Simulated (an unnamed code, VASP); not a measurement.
# NiO in two plane-wave programs, part 2 of 2

Wanted: the spread between two codes on one cell, functional and k mesh. The cell is taken from a series of runs on this material, whose earlier steps may have relaxed, scaled, displaced or heated it; both programs get it as it stands. Other levels of theory on this material are compared in a session of their own.

VASP 6.6.1 and the unnamed code.

So far: Set-up; the unnamed code: single point, PBE; VASP: single point, PBE; Side by side.

In doubt: warnings of the run leave room for a lower electronic state (step 5), so energies may not be the lowest and differences between runs may mislead.

## (5) the unnamed code: single point, PBEsol

Level of this step: the unnamed code beside VASP: Kohn-Sham DFT, plane waves, PBEsol (unnamed code).

A single point takes one fixed geometry, so differences don't come from the geometry; what else differs is listed under the comparison.

The cell is taken from a series of runs on this material, whose earlier steps may have relaxed, scaled, displaced or heated it; both programs get it as it stands.

File input.yaml:

```yaml
crystal:
  lattice:
    - [0.0, -2.085901641, -2.085901641]
    - [-4.171803282, 0.0, 0.0]
    - [2.085901641, 4.171803282, -2.085901641]
  atoms:
    - { symbol: Ni, position: [0.666666667, 0.666666667, 0.333333333], spin: 2.0 }
    - { symbol: Ni, position: [0.333333333, 0.333333333, 0.666666667], spin: 2.0 }
    - { symbol: Ni, position: [0.0, 0.0, 0.0], spin: 2.0 }
    - { symbol: O, position: [0.666666667, 0.166666667, 0.333333333] }
    - { symbol: O, position: [0.333333333, 0.833333333, 0.666666667] }
    - { symbol: O, position: [0.0, 0.5, 0.0] }
magnetization:
  spin_polarized: true
kpoints:
  mp_grid: { grid: [9, 9, 9] }
hamiltonian:
  xc: pbesol
scf:
  occupations: { method: fermi_dirac, width: 0.05 }
output:
  eigenvalues: true
```

The run is started by

```console
dft run input.yaml --threads 4 --pin off --max-ram 8192MiB --backend cpu --events-out ev --progress --plain --runs-dir out
```

Numbers of over 12 decimals in the logs are rounded to 6 here.

What it wrote:

```text
[...]
Crystal: 6 atoms, lattice volume = 54.454 Å³
Basis set: ecut = 420 eV, 1045 PW (Γ)
Bands: 47, of which v1, the nominal top of the filled ones, is band 36 counted from 1 (35 counted from 0)
Symmetry: 24 space group operations
[...]
k-points: 125 of 729
[...]
Starting moments: Σ|m| = 6 μB on 3 of 6 sites
[...]
k-point 0 ↑: bands = [... 32 lower, 12.7014, 12.8858, 12.8858, 13.0571, 13.0571, 14.0279, 14.0279, 15.7517, ... 7 higher]
  k-point 1 ↑: bands = [... 32 lower, 12.7810, 12.7893, 12.9924, 13.0229, 13.0717, 13.4850, 14.4472, 16.0286, ... 7 higher]
  k-point 2 ↑: bands = [... 32 lower, 12.7838, 12.8571, 12.8941, 12.9835, 13.0525, 13.0604, 14.6780, 16.7263, ... 7 higher]
  k-point 124 ↓: bands = [... 32 lower, 13.8508, 14.7242, 14.7242, 15.5500, 15.5500, 16.3021, 16.3021, 19.8984, ... 7 higher]
[key lines of the parts left out:]
SCF converged after 15 iterations
Magnetization: 4.3685 μB (38.1843 up, 33.8157 down)
Free energy (F): -19092.802032 eV
Fermi energy:    14.352833 eV
```

Wall time 18 s (4 threads of Arm Neoverse V1, shared host); peak memory 0.74 GiB.

## (6) VASP: single point, PBEsol

The same cell, functional, mesh and smearing now go to VASP, with its own data sets.

File INCAR:

```
SYSTEM = NiO
PREC = Accurate
ENCUT = 520
EDIFF = 1E-06
NELM = 200
ISMEAR = -1
SIGMA = 0.05
LREAL = .FALSE.
ALGO = Normal
GGA = PS
NBANDS = 36
ISPIN = 2
MAGMOM = 1.19 1.19 1.19 0.22 0.22 0.22
LASPH = .TRUE.
LMAXMIX = 4
LORBIT = 11
LWAVE = .FALSE.
LCHARG = .FALSE.
ISIF = 2
GGA_COMPAT = .FALSE.
KPAR = 2
```

File POSCAR:

```
NiO
1.0
    0.0000000000     -2.0859016410     -2.0859016410
   -4.1718032820      0.0000000000      0.0000000000
    2.0859016410      4.1718032820     -2.0859016410
Ni O
3 3
Direct
    0.6666666667      0.6666666667      0.3333333333
    0.3333333333      0.3333333333      0.6666666667
    0.0000000000      0.0000000000      0.0000000000
    0.6666666667      0.1666666667      0.3333333333
    0.3333333333      0.8333333333      0.6666666667
    0.0000000000      0.5000000000      0.0000000000
```

File KPOINTS:

```
Automatic mesh
0
Gamma
9 9 9
0 0 0
```

PAW data sets: Ni and O (PBE family, release 64).

The run is started by

```console
mpirun -np 2 vasp_std
```

What it wrote:

```text
[banner, memory and clock lines left out]
running    2 mpi-ranks, on    1 nodes
[...]
|                                                                             |
|               ----> ADVICE to this user running VASP <----                  |
|                                                                             |
|     You enforced a specific xc type in the INCAR file but a different       |
|     [... a line on the potential file left out ...]
|     I HOPE YOU KNOW WHAT YOU ARE DOING!                                     |
|                                                                             |

 LDA part: xc-table for (Slater+PW92), standard interpolation
 POSCAR, INCAR and KPOINTS ok, starting setup
[...]
entering main loop
       N       E                     dE             d eps       ncg     rms          rms(c)
DAV:   1     0.447499532108E+03    0.44750E+03   -0.21829E+04 18384   0.175E+03
DAV:   2     0.138650699258E+02   -0.43363E+03   -0.39429E+03 18256   0.405E+02
DAV:   3    -0.417999608046E+02   -0.55665E+02   -0.52159E+02 19696   0.155E+02
DAV:   4    -0.436367533858E+02   -0.18368E+01   -0.18159E+01 20904   0.297E+01
[...]
DAV:  16    -0.371536006323E+02   -0.14476E-05   -0.30856E-05 26548   0.834E-02    0.529E-03
DAV:  17    -0.371536018543E+02   -0.12221E-05   -0.75445E-06 18504   0.197E-02    0.172E-03
DAV:  18    -0.371536018728E+02   -0.18508E-07   -0.93640E-08  9764   0.275E-03
   1 F= -.37153602E+02 E0= -.37131672E+02  d E =-.438591E-01  mag=     4.0495
```

Parts of OUTCAR (step 6):

```text
  Total       -2.6372317     -2.5896714     -2.5896714      0.0000000      0.0123440      0.0000000
  in kB      -77.5936434    -76.1943070    -76.1943070      0.0000000      0.3631901      0.0000000
  external PRESSURE =     -76.6607524 kB  Pullay stress =       0.0000000 kB

 POSITION                                       TOTAL-FORCE (eV/Angst)
 -----------------------------------------------------------------------------------
     -2.08590     -0.00000     -2.08590         0.000000      0.000000      0.000000
      0.00000      2.08590     -2.08590         0.000000      0.000000      0.000000
      0.00000      0.00000      0.00000         0.000000     -0.000000     -0.000000
     -0.00000     -0.00000     -2.08590        -0.000000     -0.000000      0.000000
     -2.08590      2.08590     -2.08590        -0.000000      0.000000      0.000000
     -2.08590      0.00000      0.00000        -0.000000     -0.000000     -0.000000
 -----------------------------------------------------------------------------------
    total drift:                               -0.000000     -0.000000     -0.000000

  FREE ENERGIE OF THE ION-ELECTRON SYSTEM (eV)
  ---------------------------------------------------
  free  energy   TOTEN  =       -37.1536018728 eV

  energy  without entropy=      -37.1097427305  energy(sigma->0) =      -37.13167230

 magnetization (x)
# of ion       s       p       d       tot
------------------------------------------
    1        0.010   0.013   1.103   1.127
    2        0.010   0.013   1.103   1.127
    3        0.010   0.013   1.103   1.127
    4        0.024   0.167   0.000   0.191
    5        0.024   0.167   0.000   0.191
    6        0.024   0.167   0.000   0.191
--------------------------------------------------
tot          0.103   0.540   3.308   3.951

[... 2 parts as in an earlier step ...]

[... 1 further part left out ...]
[key lines of the parts left out:]
E-fermi :   7.7875
```

The run ends at a pressure of -7.67 GPa.

## (7) Comparison

What differs besides the data sets and the points named for the pairs above, as far as they apply: the data sets hold 72 valence electrons in the unnamed code (on its default PAW (the set named soft_2) files) and 48 in VASP; the unnamed code makes its cores anew for this functional, VASP keeps those of its PBE data sets. Total energies have different zeros and are not compared.

Compared:

```tsv
quantity	unnamed code	VASP	difference
total moment (μB)	4.37	4.05	+0.32
moment on Ni1 (μB)	1.19	1.13	+0.06
moment on Ni2 (μB)	1.19	1.13	+0.06
moment on Ni3 (μB)	1.19	1.13	+0.06
moment on O4 (μB)	0.22	0.19	+0.03
moment on O5 (μB)	0.22	0.19	+0.03
moment on O6 (μB)	0.22	0.19	+0.03
```

The two runs ended with unlike total or site moments, perhaps in different magnetic states; the other differences may follow from that, so they don't measure the programs' precision.

## (8) Results

```
difference in total moment (single point, PBE)    : 0.11 μB
difference in total moment (single point, PBEsol) : 0.32 μB
```

What this shows: The difference in total moment is 0.11 μB (single point, PBE). The data sets hold unlike numbers of valence electrons (72 in the unnamed code and 48 in VASP), so part of the differences may come from the potentials. The runs of the single point, PBEsol pair ended with unlike moments, so it says little about numerical agreement. What causes the difference of the single point, PBEsol pair stays open here. 6 further pairs of this series are not shown here. How closely two codes agree says nothing of how well the functional describes the real material.

[Lines on the potential files, build, host, timing and source positions are cut from VASP's logs without a mark.]

[Logs are printed without paths, hosts, clocks, repeated set-up lines and the standing remarks that a program may print on its own settings, such as how far it seeks lower states.]

[Hosts, paths, dates, database ids (printed as entryN), source tags and the programs' standing remarks are cut or masked in the printed files.]

[VASP runs that did not converge can be left out without a line of their own.]
